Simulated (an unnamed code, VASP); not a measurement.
## Cross-check of CuH5C4N2OF2 (P2_1/c) between VASP and the unnamed code

One calculation is typed for both programs; each brings its own data sets. How far apart do they land? Of the first pair: The structure shown is the start of the unnamed-code relaxation below; VASP solves that cell, so the two are compared at the walk's first step.

Main program and level: unnamed code; plane waves, with VASP 6.6.1 beside it; PBE with D4.

## Step 1: Set-up

The cell holds 120 atoms: 8 Cu, 40 H, 32 C, 16 N, 8 O and 16 F. Cell: a = 15.661 Å, b = 7.297 Å, c = 10.066 Å, α = 90.0°, β = 116.5°, γ = 90.0°. It derives from CuH5C4N2OF2 (P2_1/c), repeated 2×1×1. As first built, before any earlier steps moved the atoms or strained the cell (in the runner's words): CuH5C4N2OF2, space group P2_1/c, measured structure (Crystallography Open Database), 2 x 1 x 1 conventional cells; every coordinate displaced by a Gaussian of 0.02 A; bonds to H set to neutron lengths (C-H 1.089, N-H 1.015, O-H 0.983, B-H 1.19 A) where the measured ones are shorter.

## Step 2: unnamed code: relaxation, PBE with D4

The unnamed code runs on its default PAW (the set named soft_2) files.

The two programs are compared at the cell with which this relaxation starts, whose forces are those of its first step.

Contents of input.yaml:

```yaml
crystal:
  lattice:
    - [15.65959, -0.0002, -0.20022]
    - [-0.0001, 7.29695, 0.00033]
    - [-4.37273, 0.00045, 9.06701]
  atoms:
    - { symbol: Cu, position: [0.06031, 0.09741, 0.91454] }
    - { symbol: Cu, position: [0.43953, 0.59877, 0.5854] }
    - { symbol: Cu, position: [0.43971, 0.90271, 0.08558] }
    - { symbol: Cu, position: [0.06032, 0.40197, 0.41464] }
    - { symbol: H, position: [0.12864, 0.14527, 0.22782] }
    - { symbol: H, position: [0.37112, 0.64631, 0.27213] }
    - { symbol: H, position: [0.37141, 0.85542, 0.77212] }
    - { symbol: H, position: [0.12875, 0.35427, 0.72795] }
    - { symbol: H, position: [0.2861, 0.13586, 0.44325] }
    - { symbol: H, position: [0.21377, 0.63534, 0.0566] }
    - { symbol: H, position: [0.21405, 0.86553, 0.55663] }
    - { symbol: H, position: [0.28608, 0.36549, 0.94348] }
    - { symbol: H, position: [0.42239, 0.06178, 0.39593] }
    - { symbol: H, position: [0.07756, 0.56022, 0.10385] }
    - { symbol: H, position: [0.07769, 0.93924, 0.60394] }
    - { symbol: H, position: [0.42228, 0.44084, 0.89621] }
    - { symbol: H, position: [0.44035, 0.01228, 0.67209] }
    - { symbol: H, position: [0.05959, 0.51102, 0.82798] }
    - { symbol: H, position: [0.05955, 0.98846, 0.32814] }
    - { symbol: H, position: [0.44037, 0.48914, 0.17217] }
    - { symbol: H, position: [0.46563, 0.22007, 0.66792] }
    - { symbol: H, position: [0.0342, 0.71876, 0.83204] }
    - { symbol: H, position: [0.03415, 0.78067, 0.33235] }
    - { symbol: H, position: [0.4657, 0.28136, 0.16802] }
    - { symbol: C, position: [0.19089, 0.10977, 0.21895] }
    - { symbol: C, position: [0.30893, 0.61038, 0.28103] }
    - { symbol: C, position: [0.30917, 0.89087, 0.78101] }
    - { symbol: C, position: [0.19093, 0.39035, 0.71907] }
    - { symbol: C, position: [0.27734, 0.10619, 0.33593] }
    - { symbol: C, position: [0.22252, 0.6059, 0.16395] }
    - { symbol: C, position: [0.22274, 0.89479, 0.66397] }
    - { symbol: C, position: [0.27734, 0.39492, 0.83614] }
    - { symbol: C, position: [0.35219, 0.06228, 0.31071] }
    - { symbol: C, position: [0.14774, 0.56146, 0.18916] }
    - { symbol: C, position: [0.14788, 0.93851, 0.68921] }
    - { symbol: C, position: [0.3521, 0.43951, 0.81092] }
    - { symbol: C, position: [0.25559, 0.02383, 0.07247] }
    - { symbol: C, position: [0.24431, 0.52416, 0.42756] }
    - { symbol: C, position: [0.24444, 0.97635, 0.92754] }
    - { symbol: C, position: [0.2555, 0.47677, 0.57254] }
    - { symbol: "N", position: [0.18016, 0.06927, 0.08698] }
    - { symbol: "N", position: [0.31967, 0.57024, 0.41307] }
    - { symbol: "N", position: [0.31988, 0.93096, 0.91304] }
    - { symbol: "N", position: [0.18015, 0.43061, 0.58703] }
    - { symbol: "N", position: [0.3405, 0.0188, 0.17933] }
    - { symbol: "N", position: [0.15945, 0.51834, 0.32063] }
    - { symbol: "N", position: [0.15955, 0.98156, 0.82065] }
    - { symbol: "N", position: [0.34036, 0.48271, 0.67947] }
    - { symbol: O, position: [0.45368, 0.12729, 0.72804] }
    - { symbol: O, position: [0.04624, 0.62604, 0.772] }
    - { symbol: O, position: [0.04616, 0.87336, 0.27225] }
    - { symbol: O, position: [0.45365, 0.37406, 0.22807] }
    - { symbol: F, position: [0.47978, 0.14694, 0.06979] }
    - { symbol: F, position: [0.0201, 0.6461, 0.43052] }
    - { symbol: F, position: [0.02027, 0.85324, 0.93038] }
    - { symbol: F, position: [0.47948, 0.35446, 0.56955] }
    - { symbol: F, position: [0.08964, 0.34865, 0.91904] }
    - { symbol: F, position: [0.41023, 0.85002, 0.58088] }
    - { symbol: F, position: [0.41032, 0.65151, 0.0811] }
    - { symbol: F, position: [0.08979, 0.15076, 0.4191] }
    - { symbol: Cu, position: [0.56035, 0.09877, 0.91448] }
    - { symbol: Cu, position: [0.93959, 0.5972, 0.58557] }
    - { symbol: Cu, position: [0.93959, 0.90189, 0.08584] }
    - { symbol: Cu, position: [0.5602, 0.40258, 0.41458] }
    - { symbol: H, position: [0.62861, 0.14644, 0.22793] }
    - { symbol: H, position: [0.87127, 0.64503, 0.27209] }
    - { symbol: H, position: [0.87124, 0.85368, 0.77271] }
    - { symbol: H, position: [0.62852, 0.35529, 0.7279] }
    - { symbol: H, position: [0.78588, 0.13478, 0.44369] }
    - { symbol: H, position: [0.71388, 0.63477, 0.05659] }
    - { symbol: H, position: [0.71393, 0.86458, 0.55711] }
    - { symbol: H, position: [0.78595, 0.36499, 0.94334] }
    - { symbol: H, position: [0.92213, 0.05954, 0.39666] }
    - { symbol: H, position: [0.5776, 0.56055, 0.10388] }
    - { symbol: H, position: [0.57773, 0.94065, 0.60413] }
    - { symbol: H, position: [0.92228, 0.43866, 0.89599] }
    - { symbol: H, position: [0.94031, 0.01078, 0.67228] }
    - { symbol: H, position: [0.55947, 0.51236, 0.8277] }
    - { symbol: H, position: [0.55959, 0.98902, 0.32801] }
    - { symbol: H, position: [0.94041, 0.48822, 0.17223] }
    - { symbol: H, position: [0.96572, 0.21853, 0.668] }
    - { symbol: H, position: [0.53427, 0.72015, 0.83185] }
    - { symbol: H, position: [0.53418, 0.78129, 0.33208] }
    - { symbol: H, position: [0.96575, 0.28045, 0.1682] }
    - { symbol: C, position: [0.69083, 0.11048, 0.21915] }
    - { symbol: C, position: [0.80904, 0.60941, 0.28097] }
    - { symbol: C, position: [0.80905, 0.88991, 0.78149] }
    - { symbol: C, position: [0.69077, 0.39067, 0.71899] }
    - { symbol: C, position: [0.77719, 0.10566, 0.33633] }
    - { symbol: C, position: [0.72261, 0.60541, 0.16394] }
    - { symbol: C, position: [0.72266, 0.89436, 0.66439] }
    - { symbol: C, position: [0.77722, 0.3944, 0.836] }
    - { symbol: C, position: [0.852, 0.0611, 0.31124] }
    - { symbol: C, position: [0.64778, 0.56143, 0.18916] }
    - { symbol: C, position: [0.64789, 0.93927, 0.68949] }
    - { symbol: C, position: [0.85208, 0.43808, 0.81074] }
    - { symbol: C, position: [0.75556, 0.0243, 0.07276] }
    - { symbol: C, position: [0.74434, 0.52357, 0.42749] }
    - { symbol: C, position: [0.74444, 0.97684, 0.92784] }
    - { symbol: C, position: [0.75549, 0.47617, 0.57244] }
    - { symbol: "N", position: [0.68016, 0.07047, 0.08713] }
    - { symbol: "N", position: [0.81977, 0.56909, 0.41298] }
    - { symbol: "N", position: [0.8198, 0.93047, 0.91345] }
    - { symbol: "N", position: [0.68005, 0.43084, 0.58697] }
    - { symbol: "N", position: [0.84037, 0.01812, 0.1798] }
    - { symbol: "N", position: [0.65946, 0.51825, 0.32059] }
    - { symbol: "N", position: [0.6596, 0.98277, 0.82087] }
    - { symbol: "N", position: [0.8404, 0.48119, 0.6793] }
    - { symbol: O, position: [0.95369, 0.1259, 0.72812] }
    - { symbol: O, position: [0.54621, 0.62738, 0.77174] }
    - { symbol: O, position: [0.54627, 0.87398, 0.27206] }
    - { symbol: O, position: [0.9537, 0.37321, 0.22821] }
    - { symbol: F, position: [0.9797, 0.14599, 0.06998] }
    - { symbol: F, position: [0.52015, 0.64688, 0.43034] }
    - { symbol: F, position: [0.52041, 0.85442, 0.93039] }
    - { symbol: F, position: [0.97975, 0.35303, 0.56971] }
    - { symbol: F, position: [0.5895, 0.35015, 0.91896] }
    - { symbol: F, position: [0.91008, 0.84839, 0.58126] }
    - { symbol: F, position: [0.9104, 0.65061, 0.08113] }
    - { symbol: F, position: [0.58952, 0.15127, 0.4191] }
kpoints:
  mp_grid: { grid: [1, 2, 2] }
hamiltonian:
  xc: pbe
  dispersion: d4
scf:
  occupations: { method: fermi_dirac, width: 0.025 }
output:
  forces: true
  eigenvalues: true
  stress: true
relax:
  f_tol: 0.05
  max_steps: 70
```

Command:

```
> dft run input.yaml --threads 4 --pin off --max-ram 8192MiB --backend cpu --events-out ev --progress --plain --runs-dir out
```

Numbers of over 12 decimals in the logs are rounded to 6 here.

Log:

```text
Warning: output.stress: scf.convergence.dr2_threshold = 1e-7 eV (the SCF's general default) is looser than the 1.08e-8 eV advised for a printed stress (1e-10 eV for each atom of the cell: 120, of which 108 are counted). What an SCF threshold leaves in a stress goes as its square root, and in the free energy as the threshold itself, and one threshold admits the most on a small cell: [figures from the program's tests c [...]
Engine: dft, aarch64-unknown-linux-gnu
Pseudopotentials: kind: paw
Pseudopotential: Cu, paw, valence charge 19, recommended cutoff 420 eV (normal), Cu.paw
Pseudopotential: H, paw, valence charge 1, recommended cutoff 420 eV (normal), H.paw
Pseudopotential: C, paw, valence charge 4, recommended cutoff 420 eV (normal), C.paw
Pseudopotential: N, paw, valence charge 5, recommended cutoff 420 eV (normal), N.paw
Pseudopotential: O, paw, valence charge 6, recommended cutoff 420 eV (normal), O.paw
Pseudopotential: F, paw, valence charge 7, recommended cutoff 420 eV (normal), F.paw
Functional definition: PBE
  parameter kappa = 0.804
  parameter beta = 0.066725
  exchange = pbe_x(kappa = kappa, mu = beta*pi^2/3)
  correlation = pbe_c(beta = beta)
Crystal: 120 atoms, lattice volume = 1029.674 Å³
Basis set: ecut = 420 eV, 20119 PW (Γ), exchange–correlation on 216×100×144 points (8 copies of the dense FFT grid, shifted against one another)
Bands: 400, of which v1, the nominal top of the filled ones, is band 280 counted from 1 (279 counted from 0)
Symmetry: 1 space group operations
Space group: P1 (ITA 1), of the structure as read, at distance tolerance 1.0e-4 Å
k-points: 4
Non-local potential: Cu, projectors of the file, l = 0: 3, l = 1: 2, l = 2: 3, l = 3: 1
Non-local potential: H, projectors of the file, l = 0: 2, l = 1: 1
Non-local potential: C, projectors of the file, l = 0: 2, l = 1: 2, l = 2: 1
Non-local potential: N, projectors of the file, l = 0: 2, l = 1: 2, l = 2: 1
Non-local potential: O, projectors of the file, l = 0: 2, l = 1: 2, l = 2: 1
Non-local potential: F, projectors of the file, l = 0: 2, l = 1: 2, l = 2: 1
PAW form: soft (Blöchl's): semilocal exchange-correlation on the pseudo side does not see the compensation charge
PAW one-centre angular grid: Cu, 590 points (default); XC on 64 Gauss nodes
PAW one-centre angular grid: H, 110 points (default); XC on 64 Gauss nodes
PAW one-centre angular grid: C, 110 points (default); XC on 64 Gauss nodes
PAW one-centre angular grid: N, 110 points (default); XC on 64 Gauss nodes
PAW one-centre angular grid: O, 110 points (default); XC on 64 Gauss nodes
PAW one-centre angular grid: F, 110 points (default); XC on 64 Gauss nodes
Initial density: superposition of atomic densities (neutral atoms: chi_scale 0, normalization atom), corrected by the library's trained network
Initial wavefunctions: pseudopotential atomic-orbital guess
Functional: x = pbe(κ = 0.804, μ = 0.219515), c = pbe(β = 0.066725)
SCF iter   1: F=—  HF=-85282.179360 eV  |F-HF|=—  |Δ(HF+E_count)|=         —  Δρ=9.97e-3  dr2=1.73e0  ethr=1.77e-3  ⟨swp⟩=6.0  Hψ=6787  notcnv=0  defer=105
preconditioner: auto → LDOS  [metal: Δε(μ)=0.048 eV  Ē_g=16.318 eV  σ=0.025 eV  W_gap=0.38  n_scr=250 (ndim 8)  ℏωp=25.8 eV  f_vac=0.135  D(μ)=35.17/eV (n_scr^D=266)  β→1.0]
SCF iter   2: F=—  HF=-85281.825137 eV  |F-HF|=—  |Δ(HF+E_count)|=   3.54e-1  Δρ=7.32e-3  dr2=4.77e-1  ethr=3.09e-4  ⟨swp⟩=2.0  Hψ=2609  notcnv=0  defer=448
SCF iter   3: F=—  HF=-85281.793642 eV  |F-HF|=—  |Δ(HF+E_count)|=   3.15e-2  Δρ=6.06e-3  dr2=3.90e-1  ethr=8.51e-5  ⟨swp⟩=2.0  Hψ=2109  notcnv=0  defer=448
SCF iter   4: F=—  HF=-85281.735691 eV  |F-HF|=—  |Δ(HF+E_count)|=   5.80e-2  Δρ=3.57e-3  dr2=1.19e-1  ethr=6.97e-5  ⟨swp⟩=2.0  Hψ=1968  notcnv=0  defer=448
SCF iter   5: F=—  HF=-85281.724357 eV  |F-HF|=—  |Δ(HF+E_count)|=   1.13e-2  Δρ=2.47e-3  dr2=4.37e-2  ethr=2.12e-5  ⟨swp⟩=2.0  Hψ=1789  notcnv=0  defer=448
[...]
- { symbol: H, position: [0.062196, 0.565341, 0.096802] }
    - { symbol: H, position: [0.062219, 0.934200, 0.596882] }
    - { symbol: H, position: [0.437609, 0.436809, 0.903404] }
    - { symbol: H, position: [0.434116, 0.014440, 0.672448] }
    - { symbol: H, position: [0.065911, 0.513363, 0.827615] }
    - { symbol: H, position: [0.065923, 0.986484, 0.327672] }
    - { symbol: H, position: [0.434078, 0.486518, 0.172481] }
    - { symbol: H, position: [0.466580, 0.222489, 0.669342] }
    - { symbol: H, position: [0.033397, 0.721422, 0.830700] }
    - { symbol: H, position: [0.033410, 0.778429, 0.330779] }
    - { symbol: H, position: [0.466580, 0.278483, 0.169374] }
    - { symbol: C, position: [0.197935, 0.115811, 0.234718] }
    - { symbol: C, position: [0.301769, 0.617887, 0.265461] }
    - { symbol: C, position: [0.301859, 0.882766, 0.765503] }
    - { symbol: C, position: [0.198029, 0.384315, 0.734795] }
    - { symbol: C, position: [0.289120, 0.113622, 0.350969] }
    - { symbol: C, position: [0.210601, 0.615351, 0.149176] }
    - { symbol: C, position: [0.210676, 0.884852, 0.649248] }
    - { symbol: C, position: [0.289200, 0.386943, 0.851075] }
    - { symbol: C, position: [0.363876, 0.064316, 0.319210] }
    - { symbol: C, position: [0.135888, 0.565602, 0.180913] }
    - { symbol: C, position: [0.135919, 0.934266, 0.680971] }
    - { symbol: C, position: [0.363911, 0.436581, 0.819303] }
    - { symbol: C, position: [0.258091, 0.023215, 0.075760] }
    - { symbol: C, position: [0.241677, 0.524785, 0.424399] }
    - { symbol: C, position: [0.241692, 0.975580, 0.924398] }
    - { symbol: C, position: [0.258112, 0.477195, 0.575795] }
    - { symbol: N, position: [0.182704, 0.070090, 0.096951] }
    - { symbol: N, position: [0.317029, 0.571990, 0.403219] }
    - { symbol: N, position: [0.317091, 0.928755, 0.903222] }
    - { symbol: N, position: [0.182771, 0.429949, 0.596989] }
    - { symbol: N, position: [0.347350, 0.017000, 0.181744] }
    - { symbol: N, position: [0.152435, 0.518241, 0.318390] }
    - { symbol: N, position: [0.152433, 0.981704, 0.818411] }
    - { symbol: N, position: [0.347354, 0.483823, 0.681802] }
    - { symbol: O, position: [0.449777, 0.133737, 0.731826] }
    - { symbol: O, position: [0.050249, 0.632677, 0.768252] }
    - { symbol: O, position: [0.050241, 0.867181, 0.268309] }
    - { symbol: O, position: [0.449744, 0.367189, 0.231840] }
    - { symbol: F, position: [0.485693, 0.160464, 0.063846] }
    - { symbol: F, position: [0.014276, 0.660269, 0.436314] }
    - { symbol: F, position: [0.014253, 0.839559, 0.936221] }
    - { symbol: F, position: [0.485635, 0.340533, 0.563774] }
    - { symbol: F, position: [0.096482, 0.358848, 0.924886] }
    - { symbol: F, position: [0.403427, 0.859985, 0.575196] }
    - { symbol: F, position: [0.403418, 0.641010, 0.075275] }
    - { symbol: F, position: [0.096572, 0.140944, 0.424951] }
    - { symbol: Cu, position: [0.560366, 0.098632, 0.920697] }
    - { symbol: Cu, position: [0.939687, 0.597349, 0.579388] }
    - { symbol: Cu, position: [0.939666, 0.902433, 0.079452] }
    - { symbol: Cu, position: [0.560312, 0.402339, 0.420720] }
    - { symbol: H, position: [0.635988, 0.156788, 0.249190] }
    - { symbol: H, position: [0.864084, 0.654630, 0.250737] }
    - { symbol: H, position: [0.864040, 0.845082, 0.750890] }
    - { symbol: H, position: [0.635924, 0.344263, 0.749262] }
    - { symbol: H, position: [0.801873, 0.148786, 0.463161] }
    - { symbol: H, position: [0.698106, 0.647611, 0.036942] }
    - { symbol: H, position: [0.698114, 0.852954, 0.536965] }
    - { symbol: H, position: [0.801862, 0.351404, 0.963096] }
    - { symbol: H, position: [0.937667, 0.064970, 0.403425] }
    - { symbol: H, position: [0.562279, 0.564763, 0.096864] }
    - { symbol: H, position: [0.562335, 0.936587, 0.596772] }
    - { symbol: H, position: [0.937705, 0.434434, 0.903236] }
    - { symbol: H, position: [0.933949, 0.013288, 0.672462] }
    - { symbol: H, position: [0.565792, 0.514481, 0.827609] }
    - { symbol: H, position: [0.565845, 0.986470, 0.327671] }
    - { symbol: H, position: [0.934045, 0.486469, 0.172513] }
    - { symbol: H, position: [0.966515, 0.221330, 0.669385] }
    - { symbol: H, position: [0.533340, 0.722518, 0.830756] }
    - { symbol: H, position: [0.533338, 0.778446, 0.330812] }
    - { symbol: H, position: [0.966514, 0.278395, 0.169466] }
    - { symbol: C, position: [0.698104, 0.117656, 0.234670] }
    - { symbol: C, position: [0.801933, 0.616037, 0.265361] }
    - { symbol: C, position: [0.801909, 0.883986, 0.765461] }
    - { symbol: C, position: [0.698060, 0.383077, 0.734682] }
    - { symbol: C, position: [0.789261, 0.115068, 0.350983] }
    - { symbol: C, position: [0.710738, 0.613902, 0.149134] }
    - { symbol: C, position: [0.710745, 0.886616, 0.649162] }
    - { symbol: C, position: [0.789249, 0.385176, 0.850923] }
    - { symbol: C, position: [0.863982, 0.065290, 0.319284] }
    - { symbol: C, position: [0.635989, 0.564615, 0.180922] }
    - { symbol: C, position: [0.636028, 0.936326, 0.680892] }
    - { symbol: C, position: [0.864001, 0.434528, 0.819163] }
    - { symbol: C, position: [0.758223, 0.024556, 0.075783] }
    - { symbol: C, position: [0.741797, 0.523439, 0.424358] }
    - { symbol: C, position: [0.741809, 0.976963, 0.924403] }
    - { symbol: C, position: [0.758210, 0.475808, 0.575734] }
    - { symbol: N, position: [0.682863, 0.071803, 0.096920] }
    - { symbol: N, position: [0.817178, 0.570273, 0.403135] }
    - { symbol: N, position: [0.817156, 0.929680, 0.903244] }
    - { symbol: N, position: [0.682818, 0.429002, 0.596940] }
    - { symbol: N, position: [0.847456, 0.017955, 0.181819] }
    - { symbol: N, position: [0.652529, 0.517270, 0.318396] }
    - { symbol: N, position: [0.652573, 0.983612, 0.818374] }
    - { symbol: N, position: [0.847475, 0.481922, 0.681701] }
    - { symbol: O, position: [0.949648, 0.132589, 0.731825] }
    - { symbol: O, position: [0.550141, 0.633811, 0.768253] }
    - { symbol: O, position: [0.550179, 0.867135, 0.268329] }
    - { symbol: O, position: [0.949692, 0.367193, 0.231912] }
    - { symbol: F, position: [0.985602, 0.160201, 0.063887] }
    - { symbol: F, position: [0.514205, 0.660481, 0.436315] }
    - { symbol: F, position: [0.514297, 0.840463, 0.936365] }
    - { symbol: F, position: [0.985706, 0.339528, 0.563906] }
    - { symbol: F, position: [0.596452, 0.359997, 0.924874] }
    - { symbol: F, position: [0.903298, 0.858821, 0.575227] }
    - { symbol: F, position: [0.903480, 0.640925, 0.075195] }
    - { symbol: F, position: [0.596506, 0.140971, 0.424891] }
```

The job ended after 9.2 min (4 threads of Arm Neoverse V2, shared host; peak memory 6 GiB).

In the SCF lines HF is the Harris–Foulkes energy and dr2 the Hartree energy of the density residual, in eV; the loop may stop once dr2 is under the threshold and the program's other checks hold. Hψ counts applications of the Hamiltonian.

(Part 1 of 2 ends here.)

[Lines on the potential files, build, host, timing and source positions are cut from VASP's logs without a mark.]

[Logs are printed without paths, hosts, clocks, repeated set-up lines and the standing remarks that a program may print on its own settings, such as how far it seeks lower states.]

[Hosts, paths, dates, database ids (printed as entryN), source tags and the programs' standing remarks are cut or masked in the printed files.]

[VASP runs that did not converge can be left out without a line of their own.]
